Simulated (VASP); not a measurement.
# CsH (P4/mmm) in VASP: single point with LDA

Aim: the single point of CsH with LDA.

Program: VASP 6.6.1. These are calculated values, not measurements. Logs are shortened: lines on timing, memory, paths and dates and some standing lists are left out, and cuts for length are marked.

### 1 The cell of the first run

Symmetry: P4/mmm, No. 123, tetragonal system. The conventional cell has a = 3.639 Å, b = 3.639 Å, c = 3.620 Å, α = 90.00°, β = 90.00°, γ = 90.00°. Cs (site symmetry 4/mmm) has 8 H at 3.15 Å and 6 Cs at 3.62 to 3.64 Å within 4.1 Å. H (site symmetry 4/mmm) has 8 Cs at 3.15 Å and 6 H at 3.62 to 3.64 Å within 4.1 Å.

### 2 Single point, LDA (strain zz of -0.005)

File INCAR:

```
  ALGO = Normal
  EDIFF = 1E-7
  ENCUT = 520
  GGA = CA
  ISIF = 2
  ISMEAR = 0
  LASPH = T
  LCHARG = T
  LELF = T
  LREAL = F
  LVHAR = T
  LWAVE = F
  NBANDS = 12
  NELM = 60
  PREC = Accurate
  SIGMA = 0.01
```

File KPOINTS:

```
k-points
0
Gamma
  6 6 6
```

File POSCAR:

```
CsH
1.0
    3.6385986200      0.0000000000      0.0000000000
    0.0000000000      3.6385986200      0.0000000000
    0.0000000000      0.0000000000      3.6204056269
Cs H
1 1
Direct
    0.0000000000      0.0000000000      0.0000000000
    0.5000000000      0.5000000000      0.5000000000
```

Potentials or basis: VASP PAW LDA potentials, release 64 (Cs_sv, H).

Launch:

```bash
$ cat potpaw_LDA.64/Cs_sv/POTCAR potpaw_LDA.64/H/POTCAR > POTCAR
$ mpirun -np 1 vasp_std > vasp.out
```

OUTCAR:

```text
EDIFF = 1E-7
   ENCUT = 520
   GGA = CA
   ISIF = 2
   ISMEAR = 0
   LASPH = T
   LREAL = F
   NELM = 60
   PREC = Accurate

 ion  position               nearest neighbor table
   1  0.000  0.000  0.000-
   2  0.500  0.500  0.500-

  LATTYP: Found a simple tetragonal cell.
 ALAT       =     3.6385986200
 C/A-ratio  =     0.9950000000

  Lattice vectors:

 A1 = (   3.6385986200,   0.0000000000,   0.0000000000)
 A2 = (   0.0000000000,   3.6385986200,   0.0000000000)
 A3 = (   0.0000000000,   0.0000000000,   3.6204056269)

Analysis of symmetry for initial positions (statically):
=====================================================================
 Subroutine PRICEL returns:
 Original cell was already a primitive cell.

 Routine SETGRP: Setting up the symmetry group for a
 simple tetragonal supercell.

 Subroutine GETGRP returns: Found 16 space group operations
 (whereof 16 operations were pure point group operations)
 out of a pool of 16 trial point group operations.

The static configuration has the point symmetry D_4h.

Analysis of symmetry for dynamics (positions and initial velocities):
=====================================================================
 Subroutine PRICEL returns:
 Original cell was already a primitive cell.

 Routine SETGRP: Setting up the symmetry group for a
 simple tetragonal supercell.

 Subroutine GETGRP returns: Found 16 space group operations
 (whereof 16 operations were pure point group operations)
 out of a pool of 16 trial point group operations.

The dynamic configuration has the point symmetry D_4h.

 Subroutine INISYM returns: Found 16 space group operations
 (whereof 16 operations are pure point group operations),
 and found     1 'primitive' translations

----------------------------------------------------------------------------------------

                                     Primitive cell

  volume of cell :      47.9320

  direct lattice vectors                    reciprocal lattice vectors
     3.638598620  0.000000000  0.000000000     0.274831083  0.000000000  0.000000000
     0.000000000  3.638598620  0.000000000     0.000000000  0.274831083  0.000000000
     0.000000000  0.000000000  3.620405627     0.000000000  0.000000000  0.276212144

  length of vectors
     3.638598620  3.638598620  3.620405627     0.274831083  0.274831083  0.276212144

  position of ions in fractional coordinates (direct lattice)
     0.000000000  0.000000000  0.000000000
     0.500000000  0.500000000  0.500000000

  ion indices of the primitive-cell ions
   primitive index   ion index
                 1           1
                 2           2

----------------------------------------------------------------------------------------

 KPOINTS: k-points

Automatic generation of k-mesh.
 Grid dimensions read from file:
 generate k-points for:    6    6    6

 Generating k-lattice:

  Cartesian coordinates                     Fractional coordinates (reciprocal lattice)
     0.045805181  0.000000000  0.000000000     0.166666667  0.000000000  0.000000000
     0.000000000  0.045805181  0.000000000     0.000000000  0.166666667  0.000000000
     0.000000000  0.000000000  0.046035357     0.000000000  0.000000000  0.166666667

  Length of vectors
     0.045805181  0.045805181  0.046035357

  Shift w.r.t. Gamma in fractional coordinates (k-lattice)
     0.000000000  0.000000000  0.000000000

 Subroutine IBZKPT returns following result:
 ===========================================

 Found     40 irreducible k-points:

 Following reciprocal coordinates:
            Coordinates               Weight
  0.000000  0.000000  0.000000      1.000000
  0.166667  0.000000  0.000000      4.000000
  0.333333  0.000000  0.000000      4.000000
  0.500000  0.000000  0.000000      2.000000
  0.166667  0.166667  0.000000      4.000000
  0.333333  0.166667  0.000000      8.000000
[... 16 lines left out ...]
  0.333333  0.000000  0.333333      8.000000
  0.500000  0.000000  0.333333      4.000000
 [... further k-points ...]
   k-points           NKPTS =     40   k-points in BZ     NKDIM =     40   number of bands    NBANDS=     12
   number of dos      NEDOS =    301   number of ions     NIONS =      2
   total plane-waves  NPLWV =  21952
   dimension x,y,z NGX =    28 NGY =   28 NGZ =   28
   dimension x,y,z NGXF=    56 NGYF=   56 NGZF=   56
   ions per type =               1   1
   NGX,Y,Z   is equivalent  to a cutoff of  12.79, 12.79, 12.86 a.u.
   NGXF,Y,Z  is equivalent  to a cutoff of  25.59, 25.59, 25.71 a.u.
 SYSTEM =  unknown system
   PREC   = accura    normal or accurate (medium, high low for compatibility)
   ISTART =      0    job   : 0-new  1-cont  2-samecut
   ICHARG =      2    charge: 1-file 2-atom 10-const
   ISPIN  =      1    spin polarized calculation?
   LNONCOLLINEAR =      F non collinear calculations
   LSORBIT =      F    spin-orbit coupling
   LASPH  =      T    aspherical Exc in radial PAW
   ENCUT  =  520.0 eV  38.22 Ry    6.18 a.u.   6.77  6.77  6.73*2*pi/ulx,y,z
   NELM   =     60;   NELMIN=  2; NELMDL= -5     # of ELM steps
   EDIFF  = 0.1E-06   stopping-criterion for ELM
   LREAL  =      F    real-space projection
   EDIFFG = 0.1E-05   stopping-criterion for IOM
   NSW    =      0    number of steps for IOM
   IBRION =     -1    ionic relax: 0-MD 1-quasi-New 2-CG
   NFREE  =      0    steps in history (QN), initial steepest desc. (CG)
   ISIF   =      2    stress and relaxation
   ISYM   =      2    0-nonsym 1-usesym 2-fastsym
   POTIM  = 0.5000    time-step for ionic-motion
   TEBEG  =    0.0;   TEEND  =   0.0 temperature during run
   PSTRESS=    0.0 pullay stress
   NELECT =      10.0000    total number of electrons
   NUPDOWN=      -1.0000    fix difference up-down
   EMIN   =  10.00;   EMAX   =-10.00  energy-range for DOS
   EFERMI =   0.00;   METHOD = LEGACY
   ISMEAR =     0;   SIGMA  =   0.01  broadening in eV -4-tet -1-fermi 0-gaus
   EFERMI_NEDOS =   21; number of points for ismear=-14 and -15
   IALGO  =     38    algorithm
   IMIX   =      4    mixing-type and parameters
     AMIX     =   0.40;   BMIX     =  1.00
     AMIX_MAG =   1.60;   BMIX_MAG =  1.00
  volume/ion in A,a.u.               =      23.97       161.73
  Fermi-wavevector in a.u.,A,eV,Ry     =   0.970956  1.834841 12.826974  0.942756
  Thomas-Fermi vector in A             =   2.101134
   LORBIT       =      0    0 simple, 1 ext, 2 COOP (PROOUT), +10 PAW based schemes
   GGA     = CA    functional components
   LHFCALC =     F    Hartree Fock is set to
   AEXX    =    0.0000 exact exchange contribution
   IVDW    =     0    specifies the selected vdW correction
   LEPSILON=     F    determine dielectric tensor
   LRPA    =     F    only Hartree local field effects (RPA)
 non-spin polarized calculation
 Gauss-broadening in eV      SIGMA  =   0.01
  energy-cutoff  :      520.00
  volume of cell :       47.93
 maximum number of plane-waves:      1328
 NGX is ok and might be reduce to    28
   NGX = 13   NGY = 13   NGZ = 13

 number of electron      10.0000000 magnetization

 Free energy of the ion-electron system (eV)
  ---------------------------------------------------
  ext. energy  EPLUGINS =         0.00000000
  ---------------------------------------------------
  free energy    TOTEN  =        -4.95097842 eV

  energy without entropy =       -4.95097842  energy(sigma->0) =       -4.95097842

 E-fermi :   1.3562     XC(G=0):  -8.7692

 val. band max:        1.2680565990   @ k =   0.5000   0.5000   0.5000
 cond. band min:       3.6044677875   @ k =   0.5000   0.5000   0.5000
 fundamental gap:      2.3364111885
 Fermi energy:         1.3561820469

 k-point     1 :       0.0000    0.0000    0.0000
  band No.  band energies     occupation
      1     -20.5381      2.00000
      2      -6.2699      2.00000
      3      -6.2699      2.00000
      4      -6.2369      2.00000
      5      -0.9278      2.00000
      6       4.3355      0.00000
      7       4.3442      0.00000
      8       9.5482      0.00000
      9      11.5234      0.00000
     10      11.5787      0.00000
     11      11.5787      0.00000
     12      12.3645      0.00000

 k-point     2 :       0.1667    0.0000    0.0000
  band No.  band energies     occupation
      1     -20.4762      2.00000
      2      -6.9452      2.00000
      3      -6.2131      2.00000
      4      -6.1804      2.00000
      5      -0.4043      2.00000
      6       4.5297      0.00000
      7       5.0049      0.00000
      8       8.7156      0.00000
      9       9.6731      0.00000
     10       9.7450      0.00000
     11      11.7013      0.00000
     12      13.2207      0.00000

 k-point     3 :       0.3333    0.0000    0.0000
  band No.  band energies     occupation
      1     -20.3475      2.00000
      2      -8.0052      2.00000
      3      -6.0953      2.00000
      4      -6.0636      2.00000
      5       0.5770      2.00000
      6       4.7291      0.00000
      7       4.9776      0.00000
      8       8.0831      0.00000
      9       8.1594      0.00000
     10      10.1108      0.00000
     11      11.9554      0.00000
     12      11.9728      0.00000

 k-point     4 :       0.5000    0.0000    0.0000
  band No.  band energies     occupation
      1     -20.2803      2.00000
      2      -8.4526      2.00000
      3      -6.0342      2.00000
      4      -6.0029      2.00000
      5       1.2297      2.00000
      6       3.9144      0.00000
      7       5.2575      0.00000
      8       7.5078      0.00000
      9       7.5854      0.00000
     10      11.0761      0.00000
     11      12.1251      0.00000
     12      13.1575      0.00000

 k-point     5 :       0.1667    0.1667    0.0000
  band No.  band energies     occupation
      1     -20.4152      2.00000
      2      -6.9418      2.00000
      3      -6.7853      2.00000
      4      -6.1253      2.00000
      5      -0.0117      2.00000
      6       4.8458      0.00000
      7       5.6213      0.00000
      8       7.6115      0.00000
      9       9.5731      0.00000
     10       9.9157      0.00000
     11      10.5101      0.00000
     12      11.8831      0.00000
[... 228 lines left out ...]
      1     -20.3387      2.00000
      2      -8.0208      2.00000
      3      -6.0882      2.00000
      4      -6.0882      2.00000
      5       0.5753      2.00000
      6       4.7588      0.00000
      7       4.9906      0.00000
      8       8.0762      0.00000
      9       8.0762      0.00000
     10      10.1757      0.00000
     11      11.9326      0.00000
     12      11.9375      0.00000

 k-point    22 :       0.1667    0.0000    0.3333
  band No.  band energies     occupation
      1     -20.2793      2.00000
      2      -7.9216      2.00000
      3      -6.6832      2.00000
      4      -6.0354      2.00000
      5       0.5825      2.00000
      6       4.7854      0.00000
      7       6.0140      0.00000
      8       7.6280      0.00000
      9       8.2637      0.00000
     10      10.2071      0.00000
     11      10.5128      0.00000
     12      12.2611      0.00000

 k-point    23 :       0.3333    0.0000    0.3333
  band No.  band energies     occupation
      1     -20.1559      2.00000
      2      -7.7447      2.00000
      3      -7.6236      2.00000
      4      -5.9264      2.00000
      5       0.2873      2.00000
      6       4.9673      0.00000
      7       7.4771      0.00000
      8       8.0510      0.00000
      9       8.5838      0.00000
     10       9.1113      0.00000
     11       9.8713      0.00000
     12      11.6946      0.00000

 k-point    24 :       0.5000    0.0000    0.3333
  band No.  band energies     occupation
      1     -20.0917      2.00000
      2      -8.0961      2.00000
      3      -7.5776      2.00000
      4      -5.8701      2.00000
      5       0.0475      2.00000
      6       5.3302      0.00000
      7       7.2425      0.00000
      8       8.2637      0.00000
      9       8.2662      0.00000
     10       9.1642      0.00000
     11      10.1430      0.00000
     12      12.4357      0.00000

 [... further k-points ...]
[... 5 lines left out ...]
  --------------------------------------------------------------------------------------
  -------------------------------------------------------------------------------------
  Total        0.0448167      0.0448167      0.1216321      0.0000000      0.0000000     -0.0000000
  in kB        1.4980445      1.4980445      4.0656817      0.0000000      0.0000000     -0.0000000
  external PRESSURE =       2.3539235 kB  Pullay stress =       0.0000000 kB

 VOLUME and BASIS-vectors are now :
 -----------------------------------------------------------------------------
  energy-cutoff  :      520.00
  volume of cell :       47.93
      direct lattice vectors                 reciprocal lattice vectors
     3.638598620  0.000000000  0.000000000     0.274831083  0.000000000  0.000000000
     0.000000000  3.638598620  0.000000000     0.000000000  0.274831083  0.000000000
     0.000000000  0.000000000  3.620405627     0.000000000  0.000000000  0.276212144

 POSITION                                       TOTAL-FORCE (eV/Angst)
 -----------------------------------------------------------------------------------
      0.00000      0.00000      0.00000         0.000000      0.000000      0.000000
      1.81930      1.81930      1.81020         0.000000      0.000000      0.000000
 -----------------------------------------------------------------------------------
    total drift:                                0.000000      0.000000     -0.000000

  FREE ENERGIE OF THE ION-ELECTRON SYSTEM (eV)
  ---------------------------------------------------
  free  energy   TOTEN  =        -4.9509784228 eV

  energy  without entropy=       -4.9509784228  energy(sigma->0) =       -4.95097842
```

Run time: 9.5 s. Hardware: 1 thread of Intel Xeon Platinum 8488C (Sapphire Rapids), shared host; peak memory 0.14 GiB.

Results:

```yaml
Free_energy: -4.9510 eV
Pressure: 0.2 GPa
Band_gap_on_the_k_mesh: 2.34 eV
```

Levels at points of the mesh, in eV from the valence-band top:
| k point | band 2 | band 3 | band 4 | band 5 | band 6 | band 7 | band 8 | band 9 |
| --- | --- | --- | --- | --- | --- | --- | --- | --- |
| (0.00, 0.00, 0.00) | -7.54 | -7.54 | -7.51 | -2.20 | 3.07 | 3.08 | 8.28 | 10.26 |
| (0.50, 0.00, 0.00) | -9.72 | -7.30 | -7.27 | -0.04 | 2.65 | 3.99 | 6.24 | 6.32 |
| (0.50, 0.50, 0.00) | -9.24 | -9.24 | -7.06 | -1.64 | 4.51 | 6.89 | 7.38 | 7.38 |
| (0.00, 0.00, 0.50) | -9.75 | -7.29 | -7.29 | -0.04 | 2.66 | 4.01 | 6.22 | 6.22 |
| (0.50, 0.00, 0.50) | -9.27 | -9.23 | -7.08 | -1.63 | 4.53 | 6.82 | 7.32 | 7.36 |
| (0.50, 0.50, 0.50) | -8.93 | -8.89 | -8.89 | 0.00 | 2.34 | 2.34 | 2.37 | 13.05 |

Caveat: the cell differs from its parent crystal (strain zz of -0.005); spin-orbit coupling is left out, which moves the levels of the heavy elements. A k mesh can miss the band edges.
